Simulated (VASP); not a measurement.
# Al3H in VASP: further runs

Al3H is run at these levels: PBE; tasks: single point, relaxation of the atoms.

Everything below comes from runs of VASP 6.6.1. Logs are shortened: lines on timing, memory, paths and dates and some standing lists are left out, and cuts for length are marked.

## 1. The cell of the first run

The cell holds a slab with vacuum, 4 atoms: a = 2.857 Å, b = 2.857 Å, c = 20.101 Å, α = 90.00°, β = 90.00°, γ = 120.00°.

## 2. Single point, PBE

Contents of INCAR:

```
PREC = Accurate
ENCUT = 520
EDIFF = 1E-7
ISMEAR = 0
SIGMA = 0.1
LREAL = False
LASPH = True
NELM = 100
ALGO = Normal
ISIF = 2
LWAVE = False
LCHARG = False
LDIPOL = True
IDIPOL = 3
DIPOL = 0.5 0.5 0.357
GGA = PE
NBANDS = 13
```

Contents of KPOINTS:

```
Automatic mesh
0
Gamma
  9 9 1
```

Contents of POSCAR:

```
Al3H
1.0
    2.8567582918      0.0000000000      0.0000000000
   -1.4283791459      2.4740252532      0.0000000000
    0.0000000000      0.0000000000     20.1013782055
Al H
3 1
Direct
    0.6666666667      0.3333333333      0.1989913308
    0.3333333333      0.6666666667      0.3134471548
    0.0000000000      0.0000000000      0.4278999240
    0.1666666667      0.6666666667      0.4857608461
```

Potentials or basis: VASP PAW PBE potentials, release 64 (Al, H).

The run is started by

```console
$ cat potpaw_PBE.64/Al/POTCAR potpaw_PBE.64/H/POTCAR > POTCAR
$ mpirun -np 1 vasp_std > vasp.out
```

OUTCAR:

```text
PREC = Accurate
   ENCUT = 520
   EDIFF = 1E-7
   ISMEAR = 0
   LREAL = False
   LASPH = True
   NELM = 100
   ISIF = 2
   GGA = PE

 ion  position               nearest neighbor table
   1  0.667  0.333  0.199-   2 2.83   2 2.83   2 2.83
   2  0.333  0.667  0.313-   3 2.83   3 2.83   3 2.83   1 2.83   1 2.83   1 2.83
   3  0.000  0.000  0.428-   4 1.71   4 2.07   2 2.83   2 2.83   2 2.83
   4  0.167  0.667  0.486-   3 1.71   3 2.07

  LATTYP: Found a hexagonal cell.
 ALAT       =     2.8567582918
 C/A-ratio  =     7.0364294603

  Lattice vectors:

 A1 = (   2.8567582918,   0.0000000000,   0.0000000000)
 A2 = (  -1.4283791459,   2.4740252532,   0.0000000000)
 A3 = (   0.0000000000,   0.0000000000,  20.1013782055)

Analysis of symmetry for initial positions (statically):
=====================================================================
 Subroutine PRICEL returns:
 Original cell was already a primitive cell.

 Routine SETGRP: Setting up the symmetry group for a
 hexagonal supercell.

 Subroutine GETGRP returns: Found  1 space group operations
 (whereof  1 operations were pure point group operations)
 out of a pool of 24 trial point group operations.

The static configuration has the point symmetry C_1 .

Analysis of symmetry for dynamics (positions and initial velocities):
=====================================================================
 Subroutine PRICEL returns:
 Original cell was already a primitive cell.

 Routine SETGRP: Setting up the symmetry group for a
 hexagonal supercell.

 Subroutine GETGRP returns: Found  1 space group operations
 (whereof  1 operations were pure point group operations)
 out of a pool of 24 trial point group operations.

The dynamic configuration has the point symmetry C_1 .

 Subroutine INISYM returns: Found  1 space group operations
 (whereof  1 operations are pure point group operations),
 and found     1 'primitive' translations

----------------------------------------------------------------------------------------

                                     Primitive cell

  volume of cell :     142.0704

  direct lattice vectors                    reciprocal lattice vectors
     2.856758292  0.000000000  0.000000000     0.350047116  0.202099796  0.000000000
    -1.428379146  2.474025253  0.000000000     0.000000000  0.404199593  0.000000000
     0.000000000  0.000000000 20.101378206     0.000000000  0.000000000  0.049747833

  length of vectors
     2.856758292  2.856758292 20.101378206     0.404199593  0.404199593  0.049747833

  position of ions in fractional coordinates (direct lattice)
[... 106 lines left out ...]
  Thomas-Fermi vector in A             =   1.753103
   LORBIT       =      0    0 simple, 1 ext, 2 COOP (PROOUT), +10 PAW based schemes
   GGA     = PE    functional components
   LHFCALC =     F    Hartree Fock is set to
   AEXX    =    0.0000 exact exchange contribution
   IVDW    =     0    specifies the selected vdW correction
   LEPSILON=     F    determine dielectric tensor
   LRPA    =     F    only Hartree local field effects (RPA)
 non-spin polarized calculation
 Gauss-broadening in eV      SIGMA  =   0.10
  energy-cutoff  :      520.00
  volume of cell :      142.07
 maximum number of plane-waves:      3849
 NGX is ok and might be reduce to    24
   NGX = 11   NGY = 11   NGZ = 75

 dipolmoment           0.000000      0.000000     -0.040531 electrons x Angstroem

 number of electron      10.0000000 magnetization

 dipolmoment           0.000000      0.000000      0.014589 electrons x Angstroem

 Free energy of the ion-electron system (eV)
  ---------------------------------------------------
  ext. energy  EPLUGINS =         0.00000000
  ---------------------------------------------------
  free energy    TOTEN  =       -13.44211593 eV

  energy without entropy =      -13.42989488  energy(sigma->0) =      -13.43600541

 E-fermi :   0.1592     XC(G=0):  -4.6212

 val. band max:        0.1515714538   @ k =  -0.1111   0.4444   0.0000
 cond. band min:       0.1823852958   @ k =  -0.3333  -0.4444   0.0000
 fundamental gap:      0.0308138421
 Fermi energy:         0.1591740164

 k-point     1 :       0.0000    0.0000    0.0000
  band No.  band energies     occupation
      1     -10.6815      2.00000
      2      -9.3885      2.00000
      3      -7.0177      2.00000
      4      -3.9268      2.00000
      5      -0.1892      2.00000
      6       2.9263      0.00000
      7       4.0083      0.00000
      8       5.0722      0.00000
      9       5.3624      0.00000
     10       7.5324      0.00000
     11       7.9848      0.00000
     12       9.8561      0.00000
     13      11.2243      0.00000
[... 354 lines left out ...]
  band No.  band energies     occupation
      1      -6.9733      2.00000
      2      -5.7997      2.00000
      3      -3.6161      2.00000
      4      -1.4551      2.00000
      5      -0.8756      2.00000
      6       0.1516      1.08562
      7       2.0132      0.00000
      8       3.1114      0.00000
      9       4.0258      0.00000
     10       4.4577      0.00000
     11       5.4915      0.00000
     12       6.7830      0.00000
     13       7.2937      0.00000

 [... further k-points ...]

------------------------ aborting loop because EDIFF is reached ----------------------------------------

 vacuum level on the upper side and lower side of the slab       (xc-potential included)         0.039        -0.387

  FORCE on cell =-STRESS in cart. coord.  units (eV):
  Direction    XX          YY          ZZ          XY          YZ          ZX
  --------------------------------------------------------------------------------------
  -------------------------------------------------------------------------------------
  Total       -0.0999888     -0.4998082      0.3458339     -0.5853359     -0.1708021     -0.0355037
  in kB       -1.1276089     -5.6365129      3.9000905     -6.6010384     -1.9261953     -0.4003881
  external PRESSURE =      -0.9546771 kB  Pullay stress =       0.0000000 kB

 VOLUME and BASIS-vectors are now :
 -----------------------------------------------------------------------------
  energy-cutoff  :      520.00
  volume of cell :      142.07
      direct lattice vectors                 reciprocal lattice vectors
     2.856758292  0.000000000  0.000000000     0.350047116  0.202099796  0.000000000
    -1.428379146  2.474025253  0.000000000     0.000000000  0.404199593  0.000000000
     0.000000000  0.000000000 20.101378206     0.000000000  0.000000000  0.049747833

 POSITION                                       TOTAL-FORCE (eV/Angst)
 -----------------------------------------------------------------------------------
      1.42838      0.82468      4.00000        -0.008360     -0.019625     -0.173964
     -0.00000      1.64935      6.30072         0.081336      0.025194      0.186508
      0.00000      0.00000      8.60138        -0.170151      0.168896     -0.001784
     -0.47613      1.64935      9.76446         0.097175     -0.174465     -0.010760
 -----------------------------------------------------------------------------------
    total drift:                                0.000006      0.000006     -0.000288

  FREE ENERGIE OF THE ION-ELECTRON SYSTEM (eV)
  ---------------------------------------------------
  free  energy   TOTEN  =       -13.4421159342 eV

  energy  without entropy=      -13.4298948782  energy(sigma->0) =      -13.43600541

 vacuum level on the upper side and lower side of the slab         4.435         4.018
```

It took 68 s on 1 thread of Intel Xeon Platinum 8559C (Emerald Rapids), shared host; peak memory 0.28 GiB.

What came out:

```yaml
Free_energy: -13.4421 eV
Largest_force: 0.240 eV/Å
Band_gap_on_the_k_mesh: zero (band 5 reaches 1.41 eV, above the bottom of band 6 at -0.82 eV)
```

Forces on the atoms (eV/Å):
```
Al  -0.008 -0.020 -0.174
Al   0.081  0.025  0.187
Al  -0.170  0.169 -0.002
H    0.097 -0.174 -0.011
```

## 3. Single point, PBE

Contents of INCAR:

```
  PREC = Accurate
  ENCUT = 520
  EDIFF = 1E-6
  ISMEAR = 0
  SIGMA = 0.1
  LREAL = False
  LASPH = True
  NELM = 100
  ALGO = Normal
  ISIF = 2
  LWAVE = False
  LCHARG = True
  LDIPOL = True
  IDIPOL = 3
  DIPOL = 0.5 0.5 0.356
  GGA = PE
  LELF = True
  LVHAR = True
  LVACPOTAV = True
  NBANDS = 13
```

Contents of KPOINTS:

```
regular mesh
0
Gamma
  9 9 1
```

POSCAR, as its differences from that of step 2:

```diff
@@ -11,2 +11,2 @@
     0.0000000000      0.0000000000      0.4278999240
-    0.1666666667      0.6666666667      0.4857608461
+    0.5000000000      0.3333333333      0.4853456089
```

Potentials or basis: VASP PAW PBE potentials, release 64 (Al, H).

The run is started by

```console
$ cat potpaw_PBE.64/Al/POTCAR potpaw_PBE.64/H/POTCAR > POTCAR
$ mpirun -np 1 vasp_std > vasp.out
```

Run time: 83 s. Hardware: 1 thread of Intel Xeon Platinum 8559C (Emerald Rapids), shared host; peak memory 0.29 GiB.

It converged, with:

```yaml
Free_energy: -13.4944 eV
Largest_force: 0.322 eV/Å
Band_gap_on_the_k_mesh: zero (band 5 reaches 1.48 eV, above the bottom of band 6 at -0.75 eV)
```

Forces in eV/Å, atoms in the order of the input:
```
Al   0.025 -0.002 -0.146
Al  -0.023  0.037  0.319
Al  -0.201 -0.175 -0.158
H    0.199  0.140 -0.015
```

Levels at points of the mesh, in eV from the Fermi level:
| k point | band 3 | band 4 | band 5 | band 6 | band 7 | band 8 |
| --- | --- | --- | --- | --- | --- | --- |
| (0.00, 0.00, 0.00) | -7.25 | -4.14 | -0.40 | 2.70 | 3.74 | 4.83 |

## 4. Relaxation of the atoms, PBE

Contents of INCAR:

```
SYSTEM = Al3H
PREC = Accurate
ENCUT = 520
EDIFF = 1E-6
ISMEAR = 0
SIGMA = 0.1
LREAL = .FALSE.
LASPH = .TRUE.
NELM = 80
ALGO = Normal
ISIF = 2
LWAVE = .FALSE.
LCHARG = .FALSE.
LDIPOL = .TRUE.
IDIPOL = 3
DIPOL = 0.5 0.5 0.361
GGA = PE
IBRION = 2
NSW = 36
EDIFFG = -0.025
```

Contents of KPOINTS:

```
Automatic mesh
0
G
  9 9 1
  0 0 0
```

Contents of POSCAR:

```
Al3H
1.0
    2.8567582918      0.0000000000      0.0000000000
   -1.4283791459      2.4740252532      0.0000000000
    0.0000000000      0.0000000000     20.1013782055
Al H
3 1
Selective dynamics
Direct
    0.6666666667      0.3333333333      0.1989913308  F F F
    0.3333333333      0.6666666667      0.3134471548  F F F
    0.0000000000      0.0000000000      0.4278999240  F F F
    0.0000000000      0.1666666667      0.5048618377  F F T
```

Potentials or basis: VASP PAW PBE potentials, release 64 (Al, H).

The run is started by

```console
$ cat potpaw_PBE.64/Al/POTCAR potpaw_PBE.64/H/POTCAR > POTCAR
$ mpirun -np 1 vasp_std > vasp.out
```

OUTCAR:

```text
SYSTEM = Al3H
   PREC = Accurate
   ENCUT = 520
   EDIFF = 1E-6
   ISMEAR = 0
   LREAL = .FALSE.
   LASPH = .TRUE.
   NELM = 80
   ISIF = 2
   GGA = PE
   IBRION = 2
   NSW = 36
   EDIFFG = -0.025

 ion  position               nearest neighbor table
   1  0.667  0.333  0.199-   2 2.83   2 2.83   2 2.83
   2  0.333  0.667  0.313-   3 2.83   3 2.83   3 2.83   1 2.83   1 2.83   1 2.83
   3  0.000  0.000  0.428-   4 1.62   2 2.83   2 2.83   2 2.83
   4  0.000  0.167  0.505-   3 1.62

  LATTYP: Found a hexagonal cell.
 ALAT       =     2.8567582918
 C/A-ratio  =     7.0364294603

  Lattice vectors:

 A1 = (   2.8567582918,   0.0000000000,   0.0000000000)
 A2 = (  -1.4283791459,   2.4740252532,   0.0000000000)
 A3 = (   0.0000000000,   0.0000000000,  20.1013782055)

Analysis of symmetry for initial positions (statically):
=====================================================================
 Subroutine PRICEL returns:
 Original cell was already a primitive cell.

 Routine SETGRP: Setting up the symmetry group for a
[... 254 lines left out ...]
      8       5.1689      0.00000
      9       5.4572      0.00000
[... 265 lines left out ...]
 k-point    24 :      -0.1111    0.4444    0.0000
  band No.  band energies     occupation
      1      -7.1424      2.00000
      2      -5.6643      2.00000
      3      -3.6830      2.00000
      4      -2.2045      2.00000
      5      -1.2296      2.00000
      6      -0.0489      0.00127
      7       1.6222      0.00000
      8       2.6530      0.00000
      9       3.1839      0.00000

 [... further k-points ...]

------------------------ aborting loop because EDIFF is reached ----------------------------------------

 vacuum level on the upper side and lower side of the slab       (xc-potential included)         0.633        -0.897

  FORCE on cell =-STRESS in cart. coord.  units (eV):
  Direction    XX          YY          ZZ          XY          YZ          ZX
  --------------------------------------------------------------------------------------
  -------------------------------------------------------------------------------------
  Total       -0.0471142     -0.2727009      0.2172665     -0.0431869     -0.1974824      0.0660264
  in kB       -0.5313237     -3.0753438      2.4501912     -0.4870342     -2.2270780      0.7446029
  external PRESSURE =      -0.3854921 kB  Pullay stress =       0.0000000 kB

 VOLUME and BASIS-vectors are now :
 -----------------------------------------------------------------------------
  energy-cutoff  :      520.00
  volume of cell :      142.07
      direct lattice vectors                 reciprocal lattice vectors
     2.856758292  0.000000000  0.000000000     0.350047116  0.202099796  0.000000000
    -1.428379146  2.474025253  0.000000000     0.000000000  0.404199593  0.000000000
     0.000000000  0.000000000 20.101378206     0.000000000  0.000000000  0.049747833

 POSITION                                       TOTAL-FORCE (eV/Angst)
 -----------------------------------------------------------------------------------
      1.42838      0.82468      4.00000        -0.020528      0.027316     -0.172100
     -0.00000      1.64935      6.30072         0.008474      0.020147      0.236160
      0.00000      0.00000      8.60138         0.017939     -0.031087     -0.049154
     -0.23806      0.41234     10.14706        -0.005885     -0.016377     -0.014906
 -----------------------------------------------------------------------------------
    total drift:                                0.000078     -0.000128     -0.000361

  FREE ENERGIE OF THE ION-ELECTRON SYSTEM (eV)
  ---------------------------------------------------
  free  energy   TOTEN  =       -13.4064949445 eV

  energy  without entropy=      -13.3987159164  energy(sigma->0) =      -13.40260543

 reached required accuracy - stopping structural energy minimisation

 vacuum level on the upper side and lower side of the slab         5.212         3.636
```

OSZICAR:

```text
N       E                     dE             d eps       ncg     rms          rms(c)
DAV:   1     0.251104543445E+02    0.25110E+02   -0.34646E+03   738   0.782E+02
DAV:   2    -0.128026077823E+02   -0.37913E+02   -0.35661E+02  1165   0.109E+02
DAV:   3    -0.139976559661E+02   -0.11950E+01   -0.11747E+01   969   0.229E+01
DAV:   4    -0.140281218753E+02   -0.30466E-01   -0.30350E-01  1221   0.385E+00
[... 16 lines left out ...]
DAV:  21    -0.134064650950E+02   -0.13630E-05   -0.23673E-07   644   0.244E-03    0.330E-04
DAV:  22    -0.134064654496E+02   -0.35450E-06   -0.13357E-07   657   0.163E-03
   1 F= -.13406465E+02 E0= -.13402577E+02  d E =-.134065E+02
       N       E                     dE             d eps       ncg     rms          rms(c)
DAV:   1    -0.134064951831E+02   -0.30088E-04   -0.65821E-04   771   0.214E-01    0.642E-03
DAV:   2    -0.134064949445E+02    0.23860E-06   -0.36517E-06   829   0.150E-02
   2 F= -.13406495E+02 E0= -.13402605E+02  d E =-.294949E-04
```

CONTCAR:

```text
Al3H
   1.00000000000000
     2.8567582917999998    0.0000000000000000    0.0000000000000000
    -1.4283791458999999    2.4740252532000002    0.0000000000000000
     0.0000000000000000    0.0000000000000000   20.1013782055000014
  Al              H
     3     1
Selective dynamics
Direct
     0.6666666667000030    0.3333333332999970    0.1989913307999984   F   F   F
     0.3333333332999970    0.6666666667000030    0.3134471548000022   F   F   F
     0.0000000000000000    0.0000000000000000    0.4278999240000019   F   F   F
     0.0000000000000000    0.1666666667000030    0.5047943175488009   F   F   T

  0.00000000E+00  0.00000000E+00  0.00000000E+00
  0.00000000E+00  0.00000000E+00  0.00000000E+00
  0.00000000E+00  0.00000000E+00  0.00000000E+00
  0.00000000E+00  0.00000000E+00  0.00000000E+00
```

It took 89 s on 1 thread of Intel Xeon Platinum 8259CL at 2.50GHz (Skylake/Cascade Lake), shared host; peak memory 0.3 GiB.

What came out:

- Free energy: -13.4065 eV
- Energy gained by relaxing: 0.0 meV/atom
- Ionic steps: 2
- Band gap on the k mesh: zero (band 5 reaches 0.41 eV, above the bottom of band 6 at -1.17 eV)

Final structure:
```
Al H
1.0
     2.85676    0.00000    0.00000
    -1.42838    2.47403    0.00000
     0.00000    0.00000   20.10138
Al H
3 1
Direct
  0.66667 0.33333 0.19899
  0.33333 0.66667 0.31345
  0.00000 0.00000 0.42790
  0.00000 0.16667 0.50479
```

Levels at points of the mesh, in eV from the Fermi level:
```
           k point  band 2  band 3  band 4  band 5  band 6  band 7  band 8  band 9
(0.00, 0.00, 0.00)   -9.09   -6.76   -4.10   -0.75    2.53    4.15    5.45    5.73
```

[end of part 1 of 2]
